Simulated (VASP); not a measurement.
# A slab model of the (0 0 1) face of TiS2

How does the (0 0 1) face of TiS2 behave as a surface? The start is a cell from a database of measured crystal structures.

Main program and level: VASP 6.6.1; PBE, no spin polarisation; plane waves and PAW (Ti, S), in the first sound run; inputs show where later runs differ.

The database entry behind the starting cell is an old determination (1949), so it need not match the best structure at ambient conditions.

**1. Starting point**

The structure is trigonal, space group P-3m1 (No. 164). Conventional cell: a = 3.412 Å, b = 3.412 Å, c = 5.695 Å, α = 90.00°, β = 90.00°, γ = 120.00°. Nearest to Ti lie 6 S at 2.43 Å. Nearest to S lie 3 Ti at 2.43 Å. Farther neighbours and most contacts between anions are not listed.

Coordinates:

```cif
data_structure
_symmetry_space_group_name_H-M 'P 1'
_symmetry_Int_Tables_number 1
_cell_length_a 3.4120
_cell_length_b 3.4120
_cell_length_c 5.6950
_cell_angle_alpha 90.000
_cell_angle_beta 90.000
_cell_angle_gamma 120.000
_cell_volume 57.42
loop_
_atom_site_label
_atom_site_type_symbol
_atom_site_fract_x
_atom_site_fract_y
_atom_site_fract_z
_atom_site_occupancy
Ti1 Ti 0.00000 0.00000 0.00000 1
S2 S 0.66667 0.33333 0.75000 1
S3 S 0.33333 0.66667 0.25000 1
```

**2. The bulk reference**

The surface energy counts from the bulk crystal, run with the slab's cutoff and functional on a dense mesh.

INCAR reads:

```
SYSTEM = TiS2
PREC = Normal
ENCUT = 300
EDIFF = 1E-05
NELM = 120
ISMEAR = 0
SIGMA = 0.05
LREAL = .FALSE.
ALGO = Fast
GGA = PE
NBANDS = 14
LORBIT = 11
LWAVE = .FALSE.
LCHARG = .FALSE.
KPAR = 2
```

POSCAR reads:

```
TiS2
1.0
    3.4120000000      0.0000000000      0.0000000000
   -1.7060000000      2.9548786777      0.0000000000
    0.0000000000      0.0000000000      5.6950000000
Ti S
1 2
Direct
    0.0000000000      0.0000000000      0.0000000000
    0.6666666667      0.3333333333      0.7500000000
    0.3333333333      0.6666666667      0.2500000000
```

KPOINTS reads:

```
Automatic mesh
0
Gamma
14 14 7
0 0 0
```

Potentials, in the order of the species: Ti and S (PBE family, release 64).

On the command line:

```bash
$ mpirun -np 2 vasp_std
```

The log of the run:

```text
[banner, memory and clock lines left out]
running    2 mpi-ranks, on    1 nodes
 distrk:  each k-point on    1 cores,    2 groups
 distr:  one band on    1 cores,    1 groups

 POSCAR found type information on POSCAR TiS
 POSCAR found :  2 types and       3 ions
 LDA part: xc-table for (Slater+PW92), standard interpolation
 POSCAR, INCAR and KPOINTS ok, starting setup
 FFT: planning ... GRIDC
 FFT: planning ... GRID_SOFT
 FFT: planning ... GRID
 WAVECAR not read
 entering main loop
       N       E                     dE             d eps       ncg     rms          rms(c)
DAV:   1     0.673943316120E+02    0.67394E+02   -0.47953E+03  4096   0.649E+02
DAV:   2    -0.164211385499E+02   -0.83815E+02   -0.75928E+02  4862   0.158E+02
DAV:   3    -0.235038062125E+02   -0.70827E+01   -0.69551E+01  5002   0.546E+01
DAV:   4    -0.236308324302E+02   -0.12703E+00   -0.12686E+00  5240   0.840E+00
DAV:   5    -0.236341953544E+02   -0.33629E-02   -0.33627E-02  5456   0.133E+00    0.177E+01
RMM:   6    -0.206883953712E+02    0.29458E+01   -0.12416E+01  4192   0.243E+01    0.785E+00
RMM:   7    -0.200673668268E+02    0.62103E+00   -0.14995E+00  4032   0.912E+00    0.770E+00
RMM:   8    -0.199990118933E+02    0.68355E-01   -0.21378E+00  4300   0.101E+01    0.461E+00
RMM:   9    -0.198373041892E+02    0.16171E+00   -0.58640E-01  4051   0.573E+00    0.247E+00
RMM:  10    -0.197338654464E+02    0.10344E+00   -0.68631E-02  4404   0.212E+00    0.332E-01
RMM:  11    -0.197349645210E+02   -0.10991E-02   -0.17489E-02  4640   0.782E-01    0.183E-01
RMM:  12    -0.197355201027E+02   -0.55558E-03   -0.20253E-03  4648   0.354E-01    0.157E-01
RMM:  13    -0.197351548173E+02    0.36529E-03   -0.71777E-04  4647   0.179E-01    0.716E-02
RMM:  14    -0.197351273901E+02    0.27427E-04   -0.36398E-04  4585   0.106E-01    0.416E-02
RMM:  15    -0.197351435800E+02   -0.16190E-04   -0.85940E-05  4510   0.593E-02    0.661E-02
RMM:  16    -0.197351344716E+02    0.91084E-05   -0.14360E-05  2897   0.286E-02
   1 F= -.19735134E+02 E0= -.19734852E+02  d E =-.564807E-03
```

Elapsed: 7.8 s, on 2 MPI ranks of AMD EPYC 9R45, shared host; peak memory 0.26 GiB.

The logs omit lines about the potential files and the build; timing stands in the text.

From OUTCAR (step 2):

```text
ion  position               nearest neighbor table
   1  0.000  0.000  0.000-   2 2.43   3 2.43   3 2.43   2 2.43   2 2.43   3 2.43
   2  0.667  0.333  0.750-   1 2.43   1 2.43   1 2.43
   3  0.333  0.667  0.250-   1 2.43   1 2.43   1 2.43

  LATTYP: Found a hexagonal cell.
 ALAT       =     3.4120000000
 C/A-ratio  =     1.6691090270

 Subroutine GETGRP returns: Found 12 space group operations
 (whereof 12 operations were pure point group operations)

The static configuration has the point symmetry D_3d.

 Found    144 irreducible k-points:

   k-points           NKPTS =    144   k-points in BZ     NKDIM =    144   number of bands    NBANDS=     14

   dimension x,y,z NGX =    14 NGY =   14 NGZ =   24
   dimension x,y,z NGXF=    28 NGYF=   28 NGZF=   48

   ENCUT  =  300.0 eV  22.05 Ry    4.70 a.u.   4.82  4.82  8.04*2*pi/ulx,y,z

   NELECT =      16.0000    total number of electrons

 k-points in reciprocal lattice and weights: Automatic mesh
   0.00000000  0.00000000  0.00000000       0.001
   0.07142857  0.00000000  0.00000000       0.004
   0.14285714  0.00000000  0.00000000       0.004
   0.21428571  0.00000000  0.00000000       0.004
   0.28571429  0.00000000  0.00000000       0.004
   0.35714286  0.00000000  0.00000000       0.004
   0.42857143  0.00000000  0.00000000       0.004
   0.50000000  0.00000000  0.00000000       0.002
   0.07142857  0.07142857  0.00000000       0.004
[...]
0.28571429  0.28571429  0.42857143       0.009
   0.35714286  0.28571429  0.42857143       0.009

 average (electrostatic) potential at core
       1 -26.8016       2 -87.3902       3 -87.3902

 E-fermi :   3.7935

 k-point     1 :       0.0000    0.0000    0.0000
  band No.  band energies     occupation
    ...
      2      -8.2867      2.00000
      3      -1.5086      2.00000
      4       1.0429      2.00000
      5       1.0430      2.00000
      6       3.8065      0.71206
      7       3.9030      0.00194
      8       3.9033      0.00190
      9       4.2360      0.00000
     10       4.2361      0.00000
     11       4.6473      0.00000
    ...

 k-point     2 :       0.0714    0.0000    0.0000
  band No.  band energies     occupation
    ...
      4       0.9311      2.00000
      5       1.0649      2.00000
      6       3.3303      2.00000
      7       3.5541      2.00000
      8       3.8038      0.76914
      9       4.3882      0.00000
     10       4.5583      0.00000
     11       4.7724      0.00000
     12       7.0427      0.00000
     13       7.1484      0.00000
    ...

 k-point     3 :       0.1429    0.0000    0.0000
  band No.  band energies     occupation
    ...
      4       0.6609      2.00000
      5       1.1217      2.00000
      6       2.3882      2.00000
      7       3.1101      2.00000
      8       3.6767      1.99904
      9       4.3545      0.00000
     10       4.9106      0.00000
     11       5.0141      0.00000
     12       6.9084      0.00000
     13       7.1147      0.00000
    ...

  Total       -0.2368967     -0.2368967      0.2110516      0.0000000      0.0000000     -0.0000000
  in kB       -6.6103911     -6.6103911      5.8892060      0.0000000      0.0000000     -0.0000000
  external PRESSURE =      -2.4438588 kB  Pullay stress =       0.0000000 kB

  energy-cutoff  :      300.00
  volume of cell :       57.42
      direct lattice vectors                 reciprocal lattice vectors
     3.412000000  0.000000000  0.000000000     0.293083236  0.169211685  0.000000000
    -1.706000000  2.954878678  0.000000000     0.000000000  0.338423370  0.000000000
     0.000000000  0.000000000  5.695000000     0.000000000  0.000000000  0.175592625

 POSITION                                       TOTAL-FORCE (eV/Angst)
 -----------------------------------------------------------------------------------
      0.00000      0.00000      0.00000        -0.000000      0.000000      0.000000
      1.70600      0.98496      4.27125         0.000000     -0.000000      0.139060
     -0.00000      1.96992      1.42375        -0.000000      0.000000     -0.139060
 -----------------------------------------------------------------------------------
    total drift:                               -0.000000      0.000000      0.000000

  FREE ENERGIE OF THE ION-ELECTRON SYSTEM (eV)
  ---------------------------------------------------
  free  energy   TOTEN  =       -19.7351344716 eV

  energy  without entropy=      -19.7345696646  energy(sigma->0) =      -19.73485207

 total charge
# of ion       s       p       d       tot
------------------------------------------
    1        0.446   0.775   2.413   3.634
    2        1.359   2.366   0.000   3.724
    3        1.359   2.366   0.000   3.724
--------------------------------------------------
tot          3.163   5.507   2.413  11.082

[... 3 further parts left out ...]
```

This run has no spin polarisation, so a moment on Ti, if there is one, isn't seen. LASPH is off, so gradient terms of the non-spherical density inside the spheres are left out; for open d or f shells this can shift gaps and moments. The data set Ti keeps the semicore shell frozen, which is cheaper and a little less accurate.

Numbers from this step:

* electronic cycles: 16
* electrons: 16
* free energy (TOTEN): -19.74 eV
* energy at zero smearing: -19.73 eV
* Fermi energy: 3.793 eV
* labelled metallic, from the levels on this mesh: yes

Force by atom:

```tsv
atom	x (eV/Å)	y (eV/Å)	z (eV/Å)	size
Ti1	0.000	0.000	0.000	0.000
S2	0.000	0.000	0.139	0.139
S3	0.000	0.000	-0.139	0.139
```

The bulk cell was not relaxed and keeps forces of up to 0.14 eV/Å. A relaxed slab gains this strain too, so surface energies counted from it come out too low.

Energy at zero smearing: -19.73485 eV.

(Part 1 of 5 ends here.)

[Lines on the potential files, build, host, timing and source positions are cut from VASP's logs without a mark.]

[Logs are printed without paths, hosts, clocks, repeated set-up lines and the standing remarks that a program may print on its own settings, such as how far it seeks lower states.]

[Hosts, paths, dates, database ids (printed as entryN), source tags and the programs' standing remarks are cut or masked in the printed files.]

[In band tables of VASP the shares of atoms and orbitals are scaled to a sum of 1 inside the atoms' spheres.]

[Runs that stopped without an error message from VASP are left out.]
